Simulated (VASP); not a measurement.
Input of a VASP 6.6.1 run:

INCAR

```
ALGO = Normal ; EDIFF = 1E-6
EDIFFG = -0.01 ; ENCUT = 600
IBRION = 2 ; ISIF = 3
ISMEAR = -1 ; LASPH = True
LCHARG = False ; LREAL = False
LWAVE = False ; NELM = 100
NSW = 80 ; PREC = Accurate
PSTRESS = 200.0 ; SIGMA = 0.1
```

Contents of KPOINTS:

```
k-points
0
Gamma
  8 8 4
```

Contents of POSCAR:

```
LiCuOF
1.0
    2.7944980000      0.0000000000      0.0000000000
    0.0000000000      2.7944980000      0.0000000000
    0.0000000000      0.0000000000      4.9883930000
Li Cu O F
1 1 1 1
Direct
    0.5000000000      0.5000000000      0.5000000000
    0.0000000000      0.0000000000      0.0000000000
    0.5000000000      0.5000000000      0.0000000000
    0.0000000000      0.0000000000      0.5000000000
```

Potentials or basis: VASP PAW LDA potentials, release 64 (Li_sv, Cu, O, F).

Command:

```sh
$ cat potpaw_LDA.64/Li_sv/POTCAR potpaw_LDA.64/Cu/POTCAR potpaw_LDA.64/O/POTCAR potpaw_LDA.64/F/POTCAR > POTCAR
$ mpirun -np 1 vasp_std > vasp.out
```

(1) What does it give for the space group after relaxing (to 0.05 Å)?

(2) Estimate the relaxed volume.

(3) What does it give for the band gap on the k mesh?

(4) Predict the relaxed cell.

## Answers

(1) P4/mmm (No. 123).

(2) 7.64 Å³/atom.

(3) none (metal or under the smearing width).

(4) a = 2.697 Å, b = 2.697 Å, c = 4.205 Å, α = 90.00°, β = 90.00°, γ = 90.00°.

Caveat: the cutoff is under 1.25 times the usual one of these potentials, so pressure, stress and relaxed cells hold a basis-set (Pulay) error; the cell is relaxed towards a set pressure, so the enthalpy falls and the energy may rise; the volume moved by over 15 % at a fixed basis, so the end points are rough; an odd number of electrons without spin polarisation forces a metal; a magnetic or distorted state may lie lower; the run has no spin polarisation; semilocal functionals often make such compounds metallic where correlation or magnetic order opens a gap, which also shifts bond lengths.

Cost: the LDA cell relaxation behind this (4 atoms in its input) took 3.8 min on one MPI rank of Intel Xeon Platinum 8259CL (Skylake/Cascade Lake). The host was shared with other jobs.
